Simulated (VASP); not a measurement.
# NbP (I4_1md) in VASP: single point with PBE

Aim: the single point of NbP with PBE.

Program: VASP 6.6.1. These are calculated values, not measurements. Logs are shortened: lines on timing, memory, paths and dates and some standing lists are left out, and cuts for length are marked.

## (1) The cell of the first run

It takes space group I4_1md (No. 109, tetragonal). The conventional cell has a = 3.335 Å, b = 3.335 Å, c = 11.379 Å, α = 90.00°, β = 90.00°, γ = 90.00°. Within 3.4 Å of Nb (site symmetry 2mm) lie 6 P at 2.53 to 2.54 Å and 8 Nb at 3.30 to 3.33 Å. P (site symmetry 2mm) has 6 Nb at 2.53 to 2.54 Å and 8 P at 3.30 to 3.33 Å within 3.4 Å.

## (2) Single point, PBE

INCAR

```
SYSTEM = NbP
PREC = Accurate
ENCUT = 520
EDIFF = 1E-7
ISMEAR = -1
SIGMA = 0.05
LREAL = .FALSE.
LASPH = .TRUE.
NELM = 80
ALGO = Normal
ISIF = 2
LWAVE = .FALSE.
LCHARG = .FALSE.
GGA = PE
NBANDS = 26
```

KPOINTS

```
regular mesh
0
G
  14 14 14
  0 0 0
```

POSCAR

```
NbP
1.0
   -1.6675000000      1.6675000000      5.6895000000
    1.6675000000     -1.6675000000      5.6895000000
    1.6675000000      1.6675000000     -5.6895000000
Nb P
2 2
Direct
    0.7500619580      0.7500619580      0.0000000000
    0.5000619580      1.0000619580      0.5000000000
    0.3325666170      0.3325666170      0.0000000000
    0.0825666170      0.5825666170      0.5000000000
```

Potentials or basis: VASP PAW PBE potentials, release 64 (Nb_sv, P).

On the command line:

```sh
$ cat potpaw_PBE.64/Nb_sv/POTCAR potpaw_PBE.64/P/POTCAR > POTCAR
$ mpirun -np 1 vasp_std > vasp.out
```

OUTCAR:

```text
SYSTEM = NbP
   PREC = Accurate
   ENCUT = 520
   EDIFF = 1E-7
   ISMEAR = -1
   LREAL = .FALSE.
   LASPH = .TRUE.
   NELM = 80
   ISIF = 2
   GGA = PE

 ion  position               nearest neighbor table
   1  0.750  0.750  0.000-   4 2.53   4 2.53   3 2.54   3 2.54   3 2.54   3 2.54
   2  0.500  0.000  0.500-   3 2.53   3 2.53   4 2.54   4 2.54   4 2.54   4 2.54
   3  0.333  0.333  0.000-   2 2.53   2 2.53   1 2.54   1 2.54   1 2.54   1 2.54
   4  0.083  0.583  0.500-   1 2.53   1 2.53   2 2.54   2 2.54   2 2.54   2 2.54

  LATTYP: Found a body centered tetragonal cell.
 ALAT       =     3.3350000000
 C/A-ratio  =     3.4119940030

  Lattice vectors:

 A1 = (  -1.6675000000,   1.6675000000,   5.6895000000)
 A2 = (   1.6675000000,  -1.6675000000,   5.6895000000)
 A3 = (   1.6675000000,   1.6675000000,  -5.6895000000)

Analysis of symmetry for initial positions (statically):
=====================================================================
 Subroutine PRICEL returns:
 Original cell was already a primitive cell.

 Routine SETGRP: Setting up the symmetry group for a
 body centered tetragonal supercell.

 Subroutine GETGRP returns: Found  8 space group operations
 (whereof  4 operations were pure point group operations)
 out of a pool of 16 trial point group operations.

The static configuration has the point symmetry C_2v.
 The point group associated with its full space group is C_4v.

Analysis of symmetry for dynamics (positions and initial velocities):
=====================================================================
 Subroutine PRICEL returns:
 Original cell was already a primitive cell.

 Routine SETGRP: Setting up the symmetry group for a
 body centered tetragonal supercell.

 Subroutine GETGRP returns: Found  8 space group operations
 (whereof  4 operations were pure point group operations)
 out of a pool of 16 trial point group operations.

The dynamic configuration has the point symmetry C_2v.
 The point group associated with its full space group is C_4v.

 Subroutine INISYM returns: Found  8 space group operations
 (whereof  4 operations are pure point group operations),
 and found     1 'primitive' translations

----------------------------------------------------------------------------------------

                                     Primitive cell

  volume of cell :      63.2799

  direct lattice vectors                    reciprocal lattice vectors
    -1.667500000  1.667500000  5.689500000     0.000000000  0.299850075  0.087881185
     1.667500000 -1.667500000  5.689500000     0.299850075  0.000000000  0.087881185
     1.667500000  1.667500000 -5.689500000     0.299850075  0.299850075  0.000000000

  length of vectors
     6.158857260  6.158857260  6.158857260     0.312463070  0.312463070  0.424052043

  position of ions in fractional coordinates (direct lattice)
     0.750061958  0.750061958  0.000000000
     0.500061958  0.000061958  0.500000000
     0.332566617  0.332566617  0.000000000
     0.082566617  0.582566617  0.500000000

  ion indices of the primitive-cell ions
   primitive index   ion index
                 1           1
                 2           2
                 3           3
                 4           4

----------------------------------------------------------------------------------------

 KPOINTS: regular mesh

Automatic generation of k-mesh.
 Grid dimensions read from file:
 generate k-points for:   14   14   14

 Generating k-lattice:

  Cartesian coordinates                     Fractional coordinates (reciprocal lattice)
     0.000000000  0.021417862  0.006277227     0.071428571 -0.000000000  0.000000000
     0.021417862  0.000000000  0.006277227    -0.000000000  0.071428571  0.000000000
     0.021417862  0.021417862  0.000000000     0.000000000  0.000000000  0.071428571

  Length of vectors
     0.022318791  0.022318791  0.030289432

  Shift w.r.t. Gamma in fractional coordinates (k-lattice)
     0.000000000  0.000000000  0.000000000

 Subroutine IBZKPT returns following result:
 ===========================================

 Found    244 irreducible k-points:

 Following reciprocal coordinates:
            Coordinates               Weight
  0.000000  0.000000  0.000000      1.000000
  0.071429 -0.000000  0.000000      8.000000
  0.142857  0.000000 -0.000000      8.000000
  0.214286  0.000000 -0.000000      8.000000
  0.285714 -0.000000  0.000000      8.000000
  0.357143  0.000000  0.000000      8.000000
[... 16 lines left out ...]
  0.214286  0.142857  0.000000     16.000000
  0.285714  0.142857  0.000000     16.000000
 [... further k-points ...]
   k-points           NKPTS =    244   k-points in BZ     NKDIM =    244   number of bands    NBANDS=     26
   number of dos      NEDOS =    301   number of ions     NIONS =      4
   total plane-waves  NPLWV = 110592
   dimension x,y,z NGX =    48 NGY =   48 NGZ =   48
   dimension x,y,z NGXF=    96 NGYF=   96 NGZF=   96
   ions per type =               2   2
   NGX,Y,Z   is equivalent  to a cutoff of  12.96, 12.96, 12.96 a.u.
   NGXF,Y,Z  is equivalent  to a cutoff of  25.91, 25.91, 25.91 a.u.
 SYSTEM =  NbP
   PREC   = accura    normal or accurate (medium, high low for compatibility)
   ISTART =      0    job   : 0-new  1-cont  2-samecut
   ICHARG =      2    charge: 1-file 2-atom 10-const
   ISPIN  =      1    spin polarized calculation?
   LNONCOLLINEAR =      F non collinear calculations
   LSORBIT =      F    spin-orbit coupling
   LASPH  =      T    aspherical Exc in radial PAW
   ENCUT  =  520.0 eV  38.22 Ry    6.18 a.u.  11.45 11.45 11.45*2*pi/ulx,y,z
   NELM   =     80;   NELMIN=  2; NELMDL= -5     # of ELM steps
   EDIFF  = 0.1E-06   stopping-criterion for ELM
   LREAL  =      F    real-space projection
   EDIFFG = 0.1E-05   stopping-criterion for IOM
   NSW    =      0    number of steps for IOM
   IBRION =     -1    ionic relax: 0-MD 1-quasi-New 2-CG
   NFREE  =      0    steps in history (QN), initial steepest desc. (CG)
   ISIF   =      2    stress and relaxation
   ISYM   =      2    0-nonsym 1-usesym 2-fastsym
   POTIM  = 0.5000    time-step for ionic-motion
   TEBEG  =    0.0;   TEEND  =   0.0 temperature during run
   PSTRESS=    0.0 pullay stress
   NELECT =      36.0000    total number of electrons
   NUPDOWN=      -1.0000    fix difference up-down
   EMIN   =  10.00;   EMAX   =-10.00  energy-range for DOS
   EFERMI =   0.00;   METHOD = LEGACY
   ISMEAR =    -1;   SIGMA  =   0.05  broadening in eV -4-tet -1-fermi 0-gaus
   EFERMI_NEDOS =   21; number of points for ismear=-14 and -15
   IALGO  =     38    algorithm
   IMIX   =      4    mixing-type and parameters
     AMIX     =   0.40;   BMIX     =  1.00
     AMIX_MAG =   1.60;   BMIX_MAG =  1.00
  volume/ion in A,a.u.               =      15.82       106.76
  Fermi-wavevector in a.u.,A,eV,Ry     =   1.356502  2.563417 25.036045  1.840097
  Thomas-Fermi vector in A             =   2.483500
   LORBIT       =      0    0 simple, 1 ext, 2 COOP (PROOUT), +10 PAW based schemes
   GGA     = PE    functional components
   LHFCALC =     F    Hartree Fock is set to
   AEXX    =    0.0000 exact exchange contribution
   IVDW    =     0    specifies the selected vdW correction
   LEPSILON=     F    determine dielectric tensor
   LRPA    =     F    only Hartree local field effects (RPA)
 non-spin polarized calculation
  energy-cutoff  :      520.00
  volume of cell :       63.28
 maximum number of plane-waves:      1722
 NGX is ok and might be reduce to    48
   NGX = 23   NGY = 23   NGZ = 23

 number of electron      36.0000000 magnetization

 Free energy of the ion-electron system (eV)
  ---------------------------------------------------
  ext. energy  EPLUGINS =         0.00000000
  ---------------------------------------------------
  free energy    TOTEN  =       -35.31739730 eV

  energy without entropy =      -35.31289914  energy(sigma->0) =      -35.31514822

 E-fermi :  10.8009     XC(G=0): -12.0758

 val. band max:       10.7928131132   @ k =  -0.0714   0.5000   0.0714
 cond. band min:      10.8391144426   @ k =  -0.0714   0.4286   0.0714
 fundamental gap:      0.0463013294
 Fermi energy:        10.8008780007

 k-point     1 :       0.0000    0.0000    0.0000
  band No.  band energies     occupation
      1     -44.1023      2.00000
      2     -44.0613      2.00000
      3     -20.3864      2.00000
      4     -20.1702      2.00000
      5     -20.1702      2.00000
      6     -20.0235      2.00000
[... 18 lines left out ...]
     25      14.9352      0.00000
     26      14.9352      0.00000

 k-point     2 :       0.0714   -0.0000    0.0000
  band No.  band energies     occupation
      1     -44.1009      2.00000
      2     -44.0608      2.00000
      3     -20.3814      2.00000
      4     -20.1847      2.00000
      5     -20.1691      2.00000
      6     -20.0381      2.00000
[... 18 lines left out ...]
     25      14.9267      0.00000
     26      15.1917      0.00000

 k-point     3 :       0.1429    0.0000   -0.0000
  band No.  band energies     occupation
      1     -44.0972      2.00000
      2     -44.0594      2.00000
      3     -20.3681      2.00000
      4     -20.2240      2.00000
      5     -20.1659      2.00000
      6     -20.0763      2.00000
[... 18 lines left out ...]
     25      15.1991      0.00000
     26      15.7995      0.00000

 k-point     4 :       0.2143    0.0000   -0.0000
  band No.  band energies     occupation
      1     -44.0918      2.00000
      2     -44.0575      2.00000
      3     -20.3556      2.00000
      4     -20.2730      2.00000
      5     -20.1612      2.00000
      6     -20.1280      2.00000
[... 18 lines left out ...]
     25      15.5482      0.00000
     26      16.4880      0.00000
[... 496 lines left out ...]
      1     -44.0914      2.00000
      2     -44.0584      2.00000
      3     -20.3430      2.00000
      4     -20.2285      2.00000
      5     -20.2114      2.00000
      6     -20.0759      2.00000
[... 18 lines left out ...]
     25      15.1058      0.00000
     26      15.7795      0.00000

 k-point    23 :       0.2143    0.1429    0.0000
  band No.  band energies     occupation
      1     -44.0857      2.00000
      2     -44.0568      2.00000
      3     -20.3321      2.00000
      4     -20.2694      2.00000
      5     -20.2115      2.00000
      6     -20.1200      2.00000
[... 18 lines left out ...]
     25      15.5053      0.00000
     26      16.1182      0.00000

 k-point    24 :       0.2857    0.1429    0.0000
  band No.  band energies     occupation
      1     -44.0794      2.00000
      2     -44.0551      2.00000
      3     -20.3659      2.00000
      4     -20.2788      2.00000
      5     -20.2059      2.00000
      6     -20.1670      2.00000
[... 18 lines left out ...]
     25      15.6935      0.00000
     26      16.4666      0.00000

 [... further k-points ...]
[... 5 lines left out ...]
  --------------------------------------------------------------------------------------
  -------------------------------------------------------------------------------------
  Total        0.7368030      0.7368030      0.6809441      0.0000000      0.0000000      0.0000000
  in kB       18.6550404     18.6550404     17.2407532      0.0000000      0.0000000      0.0000000
  external PRESSURE =      18.1836113 kB  Pullay stress =       0.0000000 kB

 VOLUME and BASIS-vectors are now :
 -----------------------------------------------------------------------------
  energy-cutoff  :      520.00
  volume of cell :       63.28
      direct lattice vectors                 reciprocal lattice vectors
    -1.667500000  1.667500000  5.689500000     0.000000000  0.299850075  0.087881185
     1.667500000 -1.667500000  5.689500000     0.299850075  0.000000000  0.087881185
     1.667500000  1.667500000 -5.689500000     0.299850075  0.299850075  0.000000000

 POSITION                                       TOTAL-FORCE (eV/Angst)
 -----------------------------------------------------------------------------------
      0.00000      0.00000      8.53496         0.000000     -0.000000     -0.001597
      0.00000      1.66750      0.00071        -0.000000      0.000000     -0.001597
      0.00000      0.00000      3.78428         0.000000      0.000000      0.001597
      1.66750      0.00000      0.93953         0.000000      0.000000      0.001597
 -----------------------------------------------------------------------------------
    total drift:                                0.000000      0.000000      0.000074

  FREE ENERGIE OF THE ION-ELECTRON SYSTEM (eV)
  ---------------------------------------------------
  free  energy   TOTEN  =       -35.3173972979 eV

  energy  without entropy=      -35.3128991357  energy(sigma->0) =      -35.31514822
```

Run time: 22 min. Hardware: 1 thread of AMD EPYC 7R43 (Zen 3), shared host; peak memory 0.52 GiB.

What came out:

```
Free energy            : -35.3174 eV
Pressure               : 1.8 GPa
Band gap on the k mesh : zero (bands 18 and 19 overlap by 0.13 eV)
```

Stress tensor (GPa, compression positive):
```
1.87 0.00 0.00
0.00 1.87 0.00
0.00 0.00 1.72
```
